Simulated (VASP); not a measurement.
# SrIr2 (Fd-3m) in VASP: notebook

The runs below take SrIr2 through single point, with r2SCAN.

Program: VASP 6.6.1. These are calculated values, not measurements. Logs are shortened: lines on timing, memory, paths and dates and some standing lists are left out, and cuts for length are marked.

### Step 1. The cell of the first run

Symmetry: Fd-3m, No. 227, cubic system. The conventional cell has a = 7.700 Å, b = 7.700 Å, c = 7.700 Å, α = 90.00°, β = 90.00°, γ = 90.00°. Within 4.2 Å of Sr (site symmetry -43m) lie 12 Ir at 3.19 Å and 4 Sr at 3.33 Å. Ir (site symmetry -3m) has 6 Ir at 2.72 Å and 6 Sr at 3.19 Å within 3.6 Å.

### Step 2. Single point, r2SCAN

File POSCAR:

```
SrIr2
1.0
    0.0000000000      3.8500000000      3.8500000000
    3.8500000000      0.0000000000      3.8500000000
    3.8500000000      3.8500000000      0.0000000000
Sr Ir
2 4
Direct
    0.0000000000      0.0000000000      0.0000000000
    0.2500000000      0.2500000000      0.2500000000
    0.6250000000      0.6250000000      0.6250000000
    0.1250000000      0.6250000000      0.6250000000
    0.6250000000      0.6250000000      0.1250000000
    0.6250000000      0.1250000000      0.6250000000
```

File INCAR.step1:

```
SYSTEM = SrIr2
PREC = Accurate ; ENCUT = 520
ISMEAR = 1 ; SIGMA = 0.2
LREAL = .FALSE. ; LASPH = .TRUE.
NELM = 80 ; NBANDS = 37
GGA = PE ; ALGO = Normal
EDIFF = 1E-4 ; LWAVE = .TRUE.
LCHARG = .FALSE.
```

File INCAR.step2:

```
SYSTEM = SrIr2
PREC = Accurate ; ENCUT = 520
EDIFF = 1E-7 ; ISMEAR = 1
SIGMA = 0.2 ; LREAL = .FALSE.
LASPH = .TRUE. ; NELM = 80
ALGO = Normal ; ISIF = 2
LWAVE = .FALSE. ; LCHARG = .TRUE.
METAGGA = R2SCAN ; LMIXTAU = .TRUE.
LELF = .TRUE. ; LVHAR = .TRUE.
NBANDS = 37 ; ISTART = 1
```

File KPOINTS:

```
regular mesh
0
G
  5 5 5
  0 0 0
```

Potentials or basis: VASP PAW PBE potentials, release 64 (Sr_sv, Ir).

Command:

```
> cat potpaw_PBE.64/Sr_sv/POTCAR potpaw_PBE.64/Ir/POTCAR > POTCAR
> cp INCAR.step1 INCAR
> mpirun -np 1 vasp_std > vasp.out
> cp INCAR.step2 INCAR
> mpirun -np 1 vasp_std > vasp.out
```

OUTCAR:

```text
SYSTEM = SrIr2
   PREC = Accurate
   ENCUT = 520
   EDIFF = 1E-7
   ISMEAR = 1
   LREAL = .FALSE.
   LASPH = .TRUE.
   NELM = 80
   ISIF = 2
   METAGGA = R2SCAN
   ISTART = 1

 ion  position               nearest neighbor table
   1  0.000  0.000  0.000-   3 3.19   5 3.19   6 3.19   3 3.19   4 3.19   5 3.19   3 3.19   4 3.19
                             6 3.19   4 3.19   5 3.19   6 3.19   2 3.33   2 3.33   2 3.33   2 3.33
   2  0.250  0.250  0.250-   4 3.19   5 3.19   6 3.19   3 3.19   4 3.19   6 3.19   3 3.19   4 3.19
                             5 3.19   3 3.19   5 3.19   6 3.19   1 3.33   1 3.33   1 3.33   1 3.33
   3  0.625  0.625  0.625-   4 2.72   5 2.72   6 2.72   5 2.72   6 2.72   4 2.72   1 3.19   2 3.19
                             1 3.19   2 3.19   1 3.19   2 3.19
   4  0.125  0.625  0.625-   3 2.72   5 2.72   6 2.72   3 2.72   5 2.72   6 2.72   2 3.19   1 3.19
                             1 3.19   2 3.19   2 3.19   1 3.19
   5  0.625  0.625  0.125-   3 2.72   3 2.72   4 2.72   6 2.72   6 2.72   4 2.72   1 3.19   2 3.19
                             1 3.19   2 3.19   1 3.19   2 3.19
   6  0.625  0.125  0.625-   3 2.72   5 2.72   3 2.72   4 2.72   5 2.72   4 2.72   2 3.19   1 3.19
                             2 3.19   2 3.19   1 3.19   1 3.19

  LATTYP: Found a face centered cubic cell.
 ALAT       =     7.7000000000

  Lattice vectors:

 A1 = (   0.0000000000,   3.8500000000,   3.8500000000)
 A2 = (   3.8500000000,   0.0000000000,   3.8500000000)
 A3 = (   3.8500000000,   3.8500000000,   0.0000000000)

Analysis of symmetry for initial positions (statically):
=====================================================================
 Subroutine PRICEL returns:
 Original cell was already a primitive cell.

 Routine SETGRP: Setting up the symmetry group for a
 face centered cubic supercell.

 Subroutine GETGRP returns: Found 48 space group operations
 (whereof 24 operations were pure point group operations)
 out of a pool of 48 trial point group operations.

The static configuration has the point symmetry T_d .
 The point group associated with its full space group is O_h .

Analysis of symmetry for dynamics (positions and initial velocities):
=====================================================================
 Subroutine PRICEL returns:
 Original cell was already a primitive cell.

 Routine SETGRP: Setting up the symmetry group for a
 face centered cubic supercell.

 Subroutine GETGRP returns: Found 48 space group operations
 (whereof 24 operations were pure point group operations)
 out of a pool of 48 trial point group operations.

The dynamic configuration has the point symmetry T_d .
 The point group associated with its full space group is O_h .

 Subroutine INISYM returns: Found 48 space group operations
 (whereof 24 operations are pure point group operations),
 and found     1 'primitive' translations

----------------------------------------------------------------------------------------

                                     Primitive cell

  volume of cell :     114.1333

  direct lattice vectors                    reciprocal lattice vectors
     0.000000000  3.850000000  3.850000000    -0.129870130  0.129870130  0.129870130
     3.850000000  0.000000000  3.850000000     0.129870130 -0.129870130  0.129870130
     3.850000000  3.850000000  0.000000000     0.129870130  0.129870130 -0.129870130

  length of vectors
     5.444722215  5.444722215  5.444722215     0.224941663  0.224941663  0.224941663

  position of ions in fractional coordinates (direct lattice)
     0.000000000  0.000000000  0.000000000
     0.250000000  0.250000000  0.250000000
     0.625000000  0.625000000  0.625000000
     0.125000000  0.625000000  0.625000000
     0.625000000  0.625000000  0.125000000
     0.625000000  0.125000000  0.625000000

  ion indices of the primitive-cell ions
   primitive index   ion index
                 1           1
                 2           2
                 3           3
                 4           4
                 5           5
                 6           6

----------------------------------------------------------------------------------------

 KPOINTS: regular mesh

Automatic generation of k-mesh.
 Grid dimensions read from file:
 generate k-points for:    5    5    5

 Generating k-lattice:

  Cartesian coordinates                     Fractional coordinates (reciprocal lattice)
    -0.025974026  0.025974026  0.025974026     0.200000000  0.000000000  0.000000000
     0.025974026 -0.025974026  0.025974026     0.000000000  0.200000000  0.000000000
     0.025974026  0.025974026 -0.025974026     0.000000000  0.000000000  0.200000000

  Length of vectors
     0.044988333  0.044988333  0.044988333

  Shift w.r.t. Gamma in fractional coordinates (k-lattice)
     0.000000000  0.000000000  0.000000000

 Subroutine IBZKPT returns following result:
 ===========================================

 Found     10 irreducible k-points:

 Following reciprocal coordinates:
            Coordinates               Weight
  0.000000  0.000000  0.000000      1.000000
  0.200000  0.000000  0.000000      8.000000
  0.400000  0.000000  0.000000      8.000000
  0.200000  0.200000  0.000000      6.000000
  0.400000  0.200000  0.000000     24.000000
 -0.400000  0.200000  0.000000     24.000000
 -0.200000  0.200000  0.000000     12.000000
  0.400000  0.400000  0.000000      6.000000
 -0.400000  0.400000  0.000000     12.000000
 -0.400000  0.400000  0.200000     24.000000
   k-points           NKPTS =     10   k-points in BZ     NKDIM =     10   number of bands    NBANDS=     37
   number of dos      NEDOS =    301   number of ions     NIONS =      6
   total plane-waves  NPLWV =  64000
   dimension x,y,z NGX =    40 NGY =   40 NGZ =   40
   dimension x,y,z NGXF=    80 NGYF=   80 NGZF=   80
   ions per type =               2   4
   NGX,Y,Z   is equivalent  to a cutoff of  12.21, 12.21, 12.21 a.u.
   NGXF,Y,Z  is equivalent  to a cutoff of  24.43, 24.43, 24.43 a.u.
 SYSTEM =  SrIr2
   PREC   = accura    normal or accurate (medium, high low for compatibility)
   ISTART =      1    job   : 0-new  1-cont  2-samecut
   ICHARG =      0    charge: 1-file 2-atom 10-const
   ISPIN  =      1    spin polarized calculation?
   LNONCOLLINEAR =      F non collinear calculations
   LSORBIT =      F    spin-orbit coupling
   LASPH  =      T    aspherical Exc in radial PAW
   ENCUT  =  520.0 eV  38.22 Ry    6.18 a.u.  10.12 10.12 10.12*2*pi/ulx,y,z
   NELM   =     80;   NELMIN=  2; NELMDL=  0     # of ELM steps
   EDIFF  = 0.1E-06   stopping-criterion for ELM
   LREAL  =      F    real-space projection
   EDIFFG = 0.1E-05   stopping-criterion for IOM
   NSW    =      0    number of steps for IOM
   IBRION =     -1    ionic relax: 0-MD 1-quasi-New 2-CG
   NFREE  =      0    steps in history (QN), initial steepest desc. (CG)
   ISIF   =      2    stress and relaxation
   ISYM   =      2    0-nonsym 1-usesym 2-fastsym
   POTIM  = 0.5000    time-step for ionic-motion
   TEBEG  =    0.0;   TEEND  =   0.0 temperature during run
   PSTRESS=    0.0 pullay stress
   NELECT =      56.0000    total number of electrons
   NUPDOWN=      -1.0000    fix difference up-down
   EMIN   =  10.00;   EMAX   =-10.00  energy-range for DOS
   EFERMI =   0.00;   METHOD = LEGACY
   ISMEAR =     1;   SIGMA  =   0.20  broadening in eV -4-tet -1-fermi 0-gaus
   EFERMI_NEDOS =   21; number of points for ismear=-14 and -15
   IALGO  =     38    algorithm
   IMIX   =      4    mixing-type and parameters
     AMIX     =   0.40;   BMIX     =  1.00
     AMIX_MAG =   1.60;   BMIX_MAG =  1.00
  volume/ion in A,a.u.               =      19.02       128.37
  Fermi-wavevector in a.u.,A,eV,Ry     =   1.291220  2.440051 22.684287  1.667248
  Thomas-Fermi vector in A             =   2.423003
   LORBIT       =      0    0 simple, 1 ext, 2 COOP (PROOUT), +10 PAW based schemes
   METAGGA = R2SCAN    functional components
   LHFCALC =     F    Hartree Fock is set to
   AEXX    =    0.0000 exact exchange contribution
   IVDW    =     0    specifies the selected vdW correction
   LEPSILON=     F    determine dielectric tensor
   LRPA    =     F    only Hartree local field effects (RPA)
 non-spin polarized calculation
 Methfessel and Paxton  Order N= 1 SIGMA  =   0.20
  energy-cutoff  :      520.00
  volume of cell :      114.13
 maximum number of plane-waves:      3119
   NGX = 21   NGY = 21   NGZ = 21

 number of electron      56.0000000 magnetization

 Free energy of the ion-electron system (eV)
  ---------------------------------------------------
  ext. energy  EPLUGINS =         0.00000000
  ---------------------------------------------------
  free energy    TOTEN  =      -241.69521470 eV

  energy without entropy =     -241.68330495  energy(sigma->0) =     -241.69124478

 E-fermi :   5.9666     XC(G=0): -12.7318

 val. band max:        5.9000799749   @ k =  -0.4000   0.4000   0.0000
 cond. band min:       5.9927098118   @ k =   0.4000   0.0000   0.0000
 fundamental gap:      0.0926298369
 Fermi energy:         5.9666077387

 k-point     1 :       0.0000    0.0000    0.0000
  band No.  band energies     occupation
      1     -29.6049      2.00000
      2     -29.3965      2.00000
      3     -11.3617      2.00000
      4     -11.3617      2.00000
      5     -11.3617      2.00000
      6     -10.8404      2.00000
[... 29 lines left out ...]
     36      10.9291      0.00000
     37      10.9291      0.00000

 k-point     2 :       0.2000    0.0000    0.0000
  band No.  band energies     occupation
      1     -29.5897      2.00000
      2     -29.4113      2.00000
      3     -11.3760      2.00000
      4     -11.3760      2.00000
      5     -11.3593      2.00000
      6     -10.8657      2.00000
[... 29 lines left out ...]
     36      10.6387      0.00000
     37      10.6387      0.00000

 k-point     3 :       0.4000    0.0000    0.0000
  band No.  band energies     occupation
      1     -29.5580      2.00000
      2     -29.4424      2.00000
      3     -11.4124      2.00000
      4     -11.3965      2.00000
      5     -11.3965      2.00000
      6     -10.8384      2.00000
[... 29 lines left out ...]
     36      10.2520      0.00000
     37      10.2520      0.00000

 k-point     4 :       0.2000    0.2000    0.0000
  band No.  band energies     occupation
      1     -29.5842      2.00000
      2     -29.4167      2.00000
      3     -11.4027      2.00000
      4     -11.4027      2.00000
      5     -11.2971      2.00000
      6     -10.9255      2.00000
[... 29 lines left out ...]
     36      10.6452      0.00000
     37      10.6452      0.00000

 k-point     5 :       0.4000    0.2000    0.0000
  band No.  band energies     occupation
      1     -29.5552      2.00000
      2     -29.4451      2.00000
      3     -11.4654      2.00000
      4     -11.4281      2.00000
      5     -11.2620      2.00000
      6     -10.9620      2.00000
[... 29 lines left out ...]
     36      10.4457      0.00000
     37      10.4816      0.00000

 k-point     6 :      -0.4000    0.2000    0.0000
  band No.  band energies     occupation
      1     -29.5392      2.00000
      2     -29.4610      2.00000
      3     -11.5106      2.00000
      4     -11.4191      2.00000
      5     -11.2733      2.00000
      6     -10.9410      2.00000
[... 29 lines left out ...]
     36      10.2920      0.00000
     37      10.9412      0.00000

 k-point     7 :      -0.2000    0.2000    0.0000
  band No.  band energies     occupation
      1     -29.5676      2.00000
      2     -29.4330      2.00000
      3     -11.4608      2.00000
      4     -11.3879      2.00000
      5     -11.3016      2.00000
      6     -10.9197      2.00000
[... 29 lines left out ...]
     36      10.3237      0.00000
     37      10.3662      0.00000

 k-point     8 :       0.4000    0.4000    0.0000
  band No.  band energies     occupation
      1     -29.5317      2.00000
      2     -29.4684      2.00000
      3     -11.4667      2.00000
      4     -11.4667      2.00000
      5     -11.1782      2.00000
      6     -11.0665      2.00000
[... 29 lines left out ...]
     36      10.7857      0.00000
     37      10.7857      0.00000

 k-point     9 :      -0.4000    0.4000    0.0000
  band No.  band energies     occupation
      1     -29.5096      2.00000
      2     -29.4904      2.00000
      3     -11.5131      2.00000
      4     -11.4612      2.00000
      5     -11.1644      2.00000
      6     -11.0618      2.00000
[... 29 lines left out ...]
     36      10.9621      0.00000
     37      11.0734      0.00000

 k-point    10 :      -0.4000    0.4000    0.2000
  band No.  band energies     occupation
      1     -29.5255      2.00000
      2     -29.4746      2.00000
      3     -11.5104      2.00000
      4     -11.4632      2.00000
      5     -11.1828      2.00000
      6     -11.0305      2.00000
[... 29 lines left out ...]
     36      10.5037      0.00000
     37      11.1759      0.00000

------------------------ aborting loop because EDIFF is reached ----------------------------------------

  FORCE on cell =-STRESS in cart. coord.  units (eV):
  Direction    XX          YY          ZZ          XY          YZ          ZX
  --------------------------------------------------------------------------------------
  -------------------------------------------------------------------------------------
  Total        0.5131263      0.5131263      0.5131263      0.0000000      0.0000000      0.0000000
  in kB        7.2031535      7.2031535      7.2031535      0.0000000      0.0000000      0.0000000
  external PRESSURE =       7.2031535 kB  Pullay stress =       0.0000000 kB

 VOLUME and BASIS-vectors are now :
 -----------------------------------------------------------------------------
  energy-cutoff  :      520.00
  volume of cell :      114.13
      direct lattice vectors                 reciprocal lattice vectors
     0.000000000  3.850000000  3.850000000    -0.129870130  0.129870130  0.129870130
     3.850000000  0.000000000  3.850000000     0.129870130 -0.129870130  0.129870130
     3.850000000  3.850000000  0.000000000     0.129870130  0.129870130 -0.129870130

 POSITION                                       TOTAL-FORCE (eV/Angst)
 -----------------------------------------------------------------------------------
      0.00000      0.00000      0.00000         0.000000      0.000000      0.000000
      1.92500      1.92500      1.92500        -0.000000     -0.000000     -0.000000
      4.81250      4.81250      4.81250        -0.000000      0.000000     -0.000000
      4.81250      2.88750      2.88750        -0.000000      0.000000     -0.000000
      2.88750      2.88750      4.81250         0.000000      0.000000     -0.000000
      2.88750      4.81250      2.88750         0.000000      0.000000     -0.000000
 -----------------------------------------------------------------------------------
    total drift:                                0.000000      0.000000      0.000000

  FREE ENERGIE OF THE ION-ELECTRON SYSTEM (eV)
  ---------------------------------------------------
  free  energy   TOTEN  =      -241.6952146981 eV

  energy  without entropy=     -241.6833049510  energy(sigma->0) =     -241.69124478
```

Wall time 5.6 min (1 thread of Intel Xeon 8259CL, shared host); peak memory 0.28 GiB.

Results:

```yaml
Free_energy: -241.6952 eV
Pressure: 0.7 GPa
Band_gap_on_the_k_mesh: zero (bands 28 and 29 overlap by 1.23 eV)
```

Levels at points of the mesh, in eV from the Fermi level:
```tsv
k point	band 23	band 24	band 25	band 26	band 27	band 28	band 29	band 30	band 31	band 32
(0.00, 0.00, 0.00)	-0.34	-0.34	-0.21	-0.21	1.00	1.00	1.30	1.45	1.45	1.45
```

Caveat: the PAW data sets were made with another functional, which shifts forces and pressure a little; spin-orbit coupling is left out, which moves the levels of the heavy elements.

### Step 3. Single point, r2SCAN

POSCAR is that of step 2.

File INCAR.step1:

```
SYSTEM = SrIr2
  ALGO = Normal
  EDIFF = 1E-4
  ENCUT = 520
  GGA = PE
  ISMEAR = 1
  LASPH = .TRUE.
  LCHARG = .FALSE.
  LREAL = .FALSE.
  LWAVE = .TRUE.
  NBANDS = 37
  NELM = 60
  PREC = Accurate
  SIGMA = 0.1
```

File INCAR.step2:

```
SYSTEM = SrIr2
  ALGO = Normal
  EDIFF = 1E-6
  ENCUT = 520
  ISIF = 2
  ISMEAR = 1
  ISTART = 1
  LASPH = .TRUE.
  LCHARG = .FALSE.
  LMIXTAU = .TRUE.
  LREAL = .FALSE.
  LWAVE = .FALSE.
  METAGGA = R2SCAN
  NBANDS = 37
  NELM = 60
  PREC = Accurate
  SIGMA = 0.1
```

File KPOINTS:

```
k-points
0
G
  5 5 5
  0 0 0
```

Potentials or basis: VASP PAW PBE potentials, release 64 (Sr_sv, Ir).

Command:

```
> cat potpaw_PBE.64/Sr_sv/POTCAR potpaw_PBE.64/Ir/POTCAR > POTCAR
> cp INCAR.step1 INCAR
> mpirun -np 1 vasp_std > vasp.out
> cp INCAR.step2 INCAR
> mpirun -np 1 vasp_std > vasp.out
```

Run time: 4.4 min. Hardware: 1 thread of Intel Xeon 8259CL, shared host; peak memory 0.27 GiB.

Results (log left out):

```
Free energy            : -241.6896 eV
Pressure               : 0.7 GPa
Band gap on the k mesh : zero (bands 28 and 29 overlap by 1.23 eV)
```

Levels at points of the mesh, in eV from the Fermi level:
```
           k point  band 24  band 25  band 26  band 27  band 28  band 29  band 30  band 31
(0.00, 0.00, 0.00)    -0.36    -0.23    -0.23     0.97     0.97     1.28     1.43     1.43
```

Caveat: the PAW data sets were made with another functional, which shifts forces and pressure a little; spin-orbit coupling is left out, which moves the levels of the heavy elements.
